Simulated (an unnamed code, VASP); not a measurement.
# Al36N37 (start site: N_i (6-fold void)) in two plane-wave programs, part 3 of 4

Aim: how closely do two programs agree when they are given the same cell, functional and k mesh? Of the first pair: The structure shown is the start of the unnamed-code relaxation below; VASP solves that cell, so the two are compared at the walk's first step.

VASP 6.6.1 and the unnamed code.

So far. Step 3 (VASP: single point, PBEsol, start cell, pair 1): The run ends at a pressure of 11.30 GPa, with forces up to 8.4 eV/Å.

**6. VASP: single point, PBEsol, start cell, pair 2**

Level of this step: PBEsol; plane waves and PAW (Al, N) (VASP).

The same cell, functional, mesh and smearing now go to VASP, with its own data sets.

INCAR reads:

```
SYSTEM = Al36N37
PREC = Accurate
ENCUT = 520
EDIFF = 1E-06
NELM = 120
ISMEAR = -1
SIGMA = 0.01
LREAL = Auto
ALGO = Normal
GGA = PS
NELECT = 292
NBANDS = 200
LORBIT = 11
LWAVE = .FALSE.
LCHARG = .FALSE.
ISIF = 2
ISYM = 0
LASPH = .TRUE.
GGA_COMPAT = .FALSE.
EFERMI = MIDGAP
NCORE = 2
```

POSCAR reads:

```
Al36N37
1.0
    9.3449670082      0.0000000862      0.0000000000
   -4.6724835787      8.0929787835      0.0000000000
    0.0000000000      0.0000000000      9.9778324024
Al N
36 37
Direct
    0.2190968281      0.1113974230      0.2492610519
    0.1125275214      0.2248215446      0.5006706666
    0.2244397145      0.1140733227      0.7494296054
    0.1113670873      0.2243579328      0.9985180747
    0.2190347007      0.4446551854      0.2495711393
    0.1151565938      0.5597313562      0.5003572719
    0.2245745869      0.4474851692      0.7494822220
    0.1112511980      0.5575655282      0.9979202495
    0.2228549526      0.7798414094      0.2482288638
    0.1148432908      0.8924000894      0.5000528971
    0.2253803180      0.7812638770      0.7498831107
    0.1111881708      0.8906716777      0.9978229337
    0.5569847377      0.1173046387      0.2464651540
    0.4461250507      0.2253773314      0.4967314343
    0.5574412441      0.1145898163      0.7497336795
    0.4460084030      0.2260138091      0.0004892443
    0.5505088875      0.4443466428      0.2439929738
    0.4461603642      0.5581136541      0.4966710003
    0.5565374980      0.4468421392      0.7468515906
    0.4462499800      0.5575448895      0.0009863463
    0.5566108360      0.7776181206      0.2465619687
    0.4471827632      0.8923552322      0.4976030665
    0.5573786942      0.7799857285      0.7497349823
    0.4474711735      0.8924753363      0.0005152018
    0.8903930218      0.1142701529      0.2512326224
    0.7783334318      0.2238291958      0.5001984197
    0.8902129059      0.1136404713      0.7501418843
    0.7808616273      0.2289185456      0.0003553475
    0.8964582739      0.4311094859      0.2544848317
    0.7786836212      0.5578906177      0.4953851499
    0.8915775938      0.4481227519      0.7464344659
    0.7742872336      0.5558377272      0.9994297958
    0.8952949421      0.8026835479      0.2538250692
    0.7782580394      0.8917466765      0.5000774516
    0.8914334719      0.7803889139      0.7465084298
    0.7806241114      0.8892935624      0.0004707032
    0.2221850119      0.1136266393      0.4401881915
    0.1100190437      0.2232342428      0.1901125338
    0.2229216160      0.1136051391      0.9391539787
    0.1130567074      0.2247755788      0.6903591604
    0.2221626912      0.4461032306      0.4404502724
    0.1118134922      0.5573668375      0.1897001196
    0.2231444900      0.4471469749      0.9391278208
    0.1153627448      0.5598127848      0.6892214384
    0.2243153506      0.7810057520      0.4392867933
    0.1109876915      0.8900567001      0.1897691727
    0.2251179444      0.7814453923      0.9403476248
    0.1151366784      0.8920122223      0.6890574749
    0.5573671696      0.1147699724      0.4385500601
    0.4322400814      0.2157756754      0.1894985728
    0.5573362235      0.1149150365      0.9402534159
    0.4459841741      0.2241241464      0.6874443991
    0.5564989949      0.4471084194      0.4369535210
    0.4316599625      0.5542401732      0.1898874348
    0.5517419938      0.4446666733      0.9345845494
    0.4460693694      0.5585148661      0.6874193435
    0.5572384215      0.7805762403      0.4386565963
    0.4448400588      0.8913999597      0.1904950818
    0.5572642106      0.7803198453      0.9402599304
    0.4474619401      0.8921146533      0.6892111155
    0.8908719187      0.1143832139      0.4420233596
    0.7791221275      0.2140141448      0.1899544835
    0.8893809826      0.1136104453      0.9390049484
    0.7792131314      0.2242058186      0.6893823952
    0.8931006462      0.4471185480      0.4427188012
    0.7464512665      0.4621680145      0.1734522019
    0.8932150852      0.4491783582      0.9334130525
    0.7792183483      0.5578371146      0.6859022806
    0.8927514140      0.7835065546      0.4421676795
    0.7788927824      0.9033380821      0.1899293277
    0.8931615325      0.7817949475      0.9335292100
    0.7792334096      0.8914891693      0.6893585423
    0.7428066965      0.6224276710      0.1727770051
```

KPOINTS reads:

```
Points of the shifted mesh
1
Reciprocal
 0.2500000000  0.2500000000  0.2500000000 1
```

Potentials, in the order of the species: Al and N (PBE family, release 64).

Launch:

```
$ mpirun -np 8 vasp_std
```

Numbers of over 12 decimals in the logs are rounded to 6 here.

Log:

```text
[banner, memory and clock lines left out]
running    8 mpi-ranks, on    1 nodes
[...]
[... a notice as in an earlier step ...]

 LDA part: xc-table for (Slater+PW92), standard interpolation
 POSCAR, INCAR and KPOINTS ok, starting setup
[...]
entering main loop
       N       E                     dE             d eps       ncg     rms          rms(c)
DAV:   1     0.120186166411E+04    0.12019E+04   -0.13614E+05   400   0.132E+03
DAV:   2    -0.518649277088E+03   -0.17205E+04   -0.16545E+04   496   0.271E+02
DAV:   3    -0.649057848652E+03   -0.13041E+03   -0.12919E+03   480   0.781E+01
DAV:   4    -0.651067018398E+03   -0.20092E+01   -0.20019E+01   480   0.104E+01
DAV:   5    -0.651106823113E+03   -0.39805E-01   -0.39766E-01   488   0.141E+00BRMIX: very serious problems
 the old and the new charge density differ
 old charge density:   293.00000 new  292.00000
    0.494E+01
DAV:   6    -0.576250014104E+03    0.74857E+02   -0.32394E+02   464   0.324E+01    0.195E+01
DAV:   7    -0.575036228055E+03    0.12138E+01   -0.12766E+01   496   0.106E+01    0.128E+01
DAV:   8    -0.574134989488E+03    0.90124E+00   -0.34631E+00   480   0.453E+00    0.858E+00
DAV:   9    -0.574152664137E+03   -0.17675E-01   -0.65510E+00   576   0.412E+00    0.565E+00
[...]
DAV:  21    -0.573766910274E+03    0.68127E-05   -0.64334E-05   480   0.144E-02    0.204E-02
DAV:  22    -0.573766909217E+03    0.10562E-05   -0.22369E-05   464   0.704E-03    0.757E-03
DAV:  23    -0.573766909288E+03   -0.70360E-07   -0.43711E-06   272   0.313E-03
   1 F= -.57376691E+03 E0= -.57375759E+03  d E =-.186451E-01
```

Parts of OUTCAR (step 6):

```text
  FREE ENERGIE OF THE ION-ELECTRON SYSTEM (eV)
  ---------------------------------------------------
  free  energy   TOTEN  =      -573.7669092877 eV

  energy  without entropy=     -573.7482642230  energy(sigma->0) =     -573.75758676
```

The run ends at a pressure of 0.19 GPa, with forces up to 3.4 eV/Å.

**7. Side by side**

Forces on 8 of the 73 atoms, those with the largest forces and the largest differences (eV/Å; atoms numbered as in POSCAR):

```
atom         unnamed x, y, z            VASP x, y, z
Al17   -2.601, -1.557, 1.614   -2.608, -1.559, 1.621
Al25     0.225, 0.121, 0.304     0.230, 0.127, 0.312
Al29    1.812, -0.634, 1.365    1.813, -0.635, 1.370
Al32  -0.366, -0.189, -2.655  -0.365, -0.190, -2.661
Al33     0.360, 1.881, 1.386     0.363, 1.884, 1.393
 N54    1.279, 0.371, -0.254    1.287, 0.378, -0.258
 N66   -1.653, 2.604, -0.744   -1.607, 2.525, -0.744
 N73   1.832, -2.469, -0.855   1.783, -2.392, -0.858
```

The forces differ by 9.0 meV/Å r.m.s., which is 1.6 % of the r.m.s. force of 0.565 eV/Å (both taken over all components). The cell carries a charge of +1 e against a uniform background, so its pressure also hangs on how the neutralising background is counted, and in a defect's cell a gap may be the spacing between its levels.

**8. The unnamed code: relaxation, PBEsol**

This run makes the geometry at which the two programs are then compared.

The structure compared here is the end of the unnamed-code relaxation.

input.yaml reads:

```yaml
crystal:
  lattice:
    - [9.3449670082, 8.62e-08, 0.0]
    - [-4.6724835787, 8.0929787835, 0.0]
    - [0.0, 0.0, 9.9778324024]
  atoms:
    - { symbol: Al, position: [0.2231892229, 0.112500268, 0.2457998734] }
    - { symbol: Al, position: [0.1132525802, 0.2223810361, 0.5060430054] }
    - { symbol: "N", position: [0.2228921293, 0.1127986453, 0.4377898108] }
    - { symbol: "N", position: [0.1121349121, 0.2233776496, 0.190905259] }
    - { symbol: Al, position: [0.2248636467, 0.1108256046, 0.7493640849] }
    - { symbol: Al, position: [0.1119157066, 0.2236540201, 1.0000729034] }
    - { symbol: "N", position: [0.2240122698, 0.1116700039, 0.9395511076] }
    - { symbol: "N", position: [0.1134865156, 0.2221700249, 0.695021741] }
    - { symbol: Al, position: [0.2079892222, 0.4368053738, 0.2583438793] }
    - { symbol: Al, position: [0.113262142, 0.5569882556, 0.5059673668] }
    - { symbol: "N", position: [0.216822433, 0.4416246233, 0.4484415263] }
    - { symbol: "N", position: [0.1123218884, 0.5542772087, 0.1909782138] }
    - { symbol: Al, position: [0.228076744, 0.4470723004, 0.7539112299] }
    - { symbol: Al, position: [0.111954083, 0.5544033133, 1.0002272438] }
    - { symbol: "N", position: [0.2281383478, 0.447475153, 0.9425516746] }
    - { symbol: "N", position: [0.113593947, 0.5568629628, 0.6949584026] }
    - { symbol: Al, position: [0.2229263073, 0.7766232422, 0.245845166] }
    - { symbol: Al, position: [0.110888426, 0.8885728752, 0.4931074435] }
    - { symbol: "N", position: [0.2227719194, 0.7768000751, 0.4378673355] }
    - { symbol: "N", position: [0.1099118756, 0.8877246198, 0.1883796136] }
    - { symbol: Al, position: [0.2247791341, 0.7800888805, 0.7493923929] }
    - { symbol: Al, position: [0.1119960454, 0.8891054319, 0.9978974248] }
    - { symbol: "N", position: [0.2238853215, 0.7790222492, 0.9395719146] }
    - { symbol: "N", position: [0.1152268408, 0.8904077468, 0.6839643999] }
    - { symbol: Al, position: [0.5591463083, 0.1127470705, 0.2458314519] }
    - { symbol: Al, position: [0.4471348107, 0.2247860523, 0.4930634326] }
    - { symbol: "N", position: [0.55894742, 0.1129142013, 0.4378576343] }
    - { symbol: "N", position: [0.4479943793, 0.2257661122, 0.188409014] }
    - { symbol: Al, position: [0.5556168371, 0.1109514663, 0.7494381284] }
    - { symbol: Al, position: [0.4465975033, 0.2236564948, 0.9979403958] }
    - { symbol: "N", position: [0.556651388, 0.1116831898, 0.9396040086] }
    - { symbol: "N", position: [0.4452996987, 0.2204635135, 0.6839830154] }
    - { symbol: Al, position: [0.5677421625, 0.465800767, 0.2364322656] }
    - { symbol: Al, position: [0.4455011533, 0.5559723253, 0.4914990657] }
    - { symbol: "N", position: [0.5576126451, 0.4461957027, 0.4357947629] }
    - { symbol: "N", position: [0.4129365318, 0.5398205281, 0.2078578537] }
    - { symbol: Al, position: [0.5570333647, 0.444351156, 0.7441205264] }
    - { symbol: Al, position: [0.4643521946, 0.5652817609, 1.0130727749] }
    - { symbol: "N", position: [0.5520198819, 0.4351105931, 0.9288793461] }
    - { symbol: "N", position: [0.4459486575, 0.5557188726, 0.6839925355] }
    - { symbol: Al, position: [0.5670403335, 0.7684889368, 0.2368587158] }
    - { symbol: Al, position: [0.4469085022, 0.8888179869, 0.4933826096] }
    - { symbol: "N", position: [0.5571489137, 0.7784278701, 0.4363491171] }
    - { symbol: "N", position: [0.447581635, 0.8880489513, 0.1883463431] }
    - { symbol: Al, position: [0.5569202128, 0.7786634336, 0.7442191542] }
    - { symbol: Al, position: [0.4464538898, 0.8891631892, 0.9979488717] }
    - { symbol: "N", position: [0.5521063905, 0.7833670448, 0.9292507672] }
    - { symbol: "N", position: [0.4452511021, 0.8904749677, 0.6842890326] }
    - { symbol: Al, position: [0.8987255176, 0.1276218656, 0.2583450321] }
    - { symbol: Al, position: [0.7787447049, 0.22247301, 0.5060162318] }
    - { symbol: "N", position: [0.8940403032, 0.1188644756, 0.4484726086] }
    - { symbol: "N", position: [0.7814030381, 0.2234666621, 0.1909609091] }
    - { symbol: Al, position: [0.8885893394, 0.1075973591, 0.7539196679] }
    - { symbol: Al, position: [0.7812625665, 0.223782659, 1.0002216469] }
    - { symbol: "N", position: [0.8880728955, 0.1074701109, 0.9425733724] }
    - { symbol: "N", position: [0.7788590582, 0.2221825704, 0.6950170132] }
    - { symbol: Al, position: [0.8987611303, 0.4370354892, 0.2584213135] }
    - { symbol: Al, position: [0.7798546092, 0.5559070275, 0.4915794103] }
    - { symbol: "N", position: [0.8938506939, 0.4418912848, 0.4484639885] }
    - { symbol: "N", position: [0.7965077792, 0.5393677116, 0.2069395475] }
    - { symbol: Al, position: [0.888721973, 0.4470272902, 0.7538295192] }
    - { symbol: Al, position: [0.7706824323, 0.5651181206, 1.0127294802] }
    - { symbol: "N", position: [0.8883923978, 0.4474017769, 0.9424555556] }
    - { symbol: "N", position: [0.7800308992, 0.5557055492, 0.6839240846] }
    - { symbol: Al, position: [0.8699160178, 0.7680307726, 0.2364432055] }
    - { symbol: Al, position: [0.7796623253, 0.8901889406, 0.4914289545] }
    - { symbol: "N", position: [0.8895425185, 0.7781504055, 0.4358397965] }
    - { symbol: "N", position: [0.7955972196, 0.9226094312, 0.2080514331] }
    - { symbol: Al, position: [0.8912220848, 0.7786831149, 0.7440776783] }
    - { symbol: Al, position: [0.7703205711, 0.8713246808, 1.0130691482] }
    - { symbol: "N", position: [0.9005104081, 0.7837812701, 0.9288208945] }
    - { symbol: "N", position: [0.7798513893, 0.8897291656, 0.6839966288] }
    - { symbol: "N", position: [0.6687791005, 0.6670381341, 0.1097097427] }
total_charge: -3
basis:
  ecutwfc: 420
  xc_grid: 2
hamiltonian:
  xc: pbesol
  pseudopotentials: { kind: paw, paw: { folder: soft_1 }, xc_functional: pbe }
kpoints:
  mp_grid: { grid: [1, 1, 1], shift: [0.25, 0.25, 0.25] }
magnetization:
  spin_polarized: true
  initial_magnetization: 2
  spin_locking: { lock_magnetization: hard }
scf:
  occupations: { method: fixed }
  max_iter: 100
output:
  forces: true
  eigenvalues: unsolved
  write_density: true
  write_potential: true
  volumetric_format: npy
relax:
  f_tol: 0.02
  max_steps: 70
```

Launch:

```
$ dft run input.yaml --threads 4 --pin off --max-ram 16015MiB --backend cpu --events-out ev --progress --plain --runs-dir out
```

Log:

```text
[...]
Crystal: 73 atoms, lattice volume = 754.610 Å³
Basis set: ecut = 420 eV, 14781 PW (Γ), exchange–correlation on 128×128×144 points (8 copies of the dense FFT grid, shifted against one another)
Bands: 222, of which v1, the nominal top of the filled ones, is band 148 counted from 1 (147 counted from 0)
Symmetry: 1 space group operations
[...]
k-points: 1
[...]
Starting moments: Σ|m| = 2 μB on 73 of 73 sites
[...]
- { symbol: N, position: [0.228655, 0.446801, 0.939776] }
    - { symbol: N, position: [0.113979, 0.557049, 0.693045] }
[...]
- { symbol: Al, position: [0.873641, 0.772824, 0.240346] }
    - { symbol: Al, position: [0.778666, 0.889709, 0.495314] }
[...]
- { symbol: N, position: [0.791863, 0.925930, 0.204769] }
    - { symbol: Al, position: [0.891448, 0.778489, 0.746619] }
    - { symbol: Al, position: [0.776809, 0.876808, 1.014753] }
    - { symbol: N, position: [0.899228, 0.781474, 0.932439] }
    - { symbol: N, position: [0.778903, 0.887659, 0.687466] }
    - { symbol: N, position: [0.677452, 0.657997, 0.124659] }
[...]
```

Run time: 48 s. Hardware: 4 threads of AMD EPYC 9R45 (Zen 5), shared host; peak memory 1.8 GiB.

(Part 3 of 4 ends here.)

[Lines on the potential files, build, host, timing and source positions are cut from VASP's logs without a mark.]

[Logs are printed without paths, hosts, clocks, repeated set-up lines and the standing remarks that a program may print on its own settings, such as how far it seeks lower states.]

[Hosts, paths, dates, database ids (printed as entryN), source tags and the programs' standing remarks are cut or masked in the printed files.]

[VASP runs that did not converge can be left out without a line of their own.]
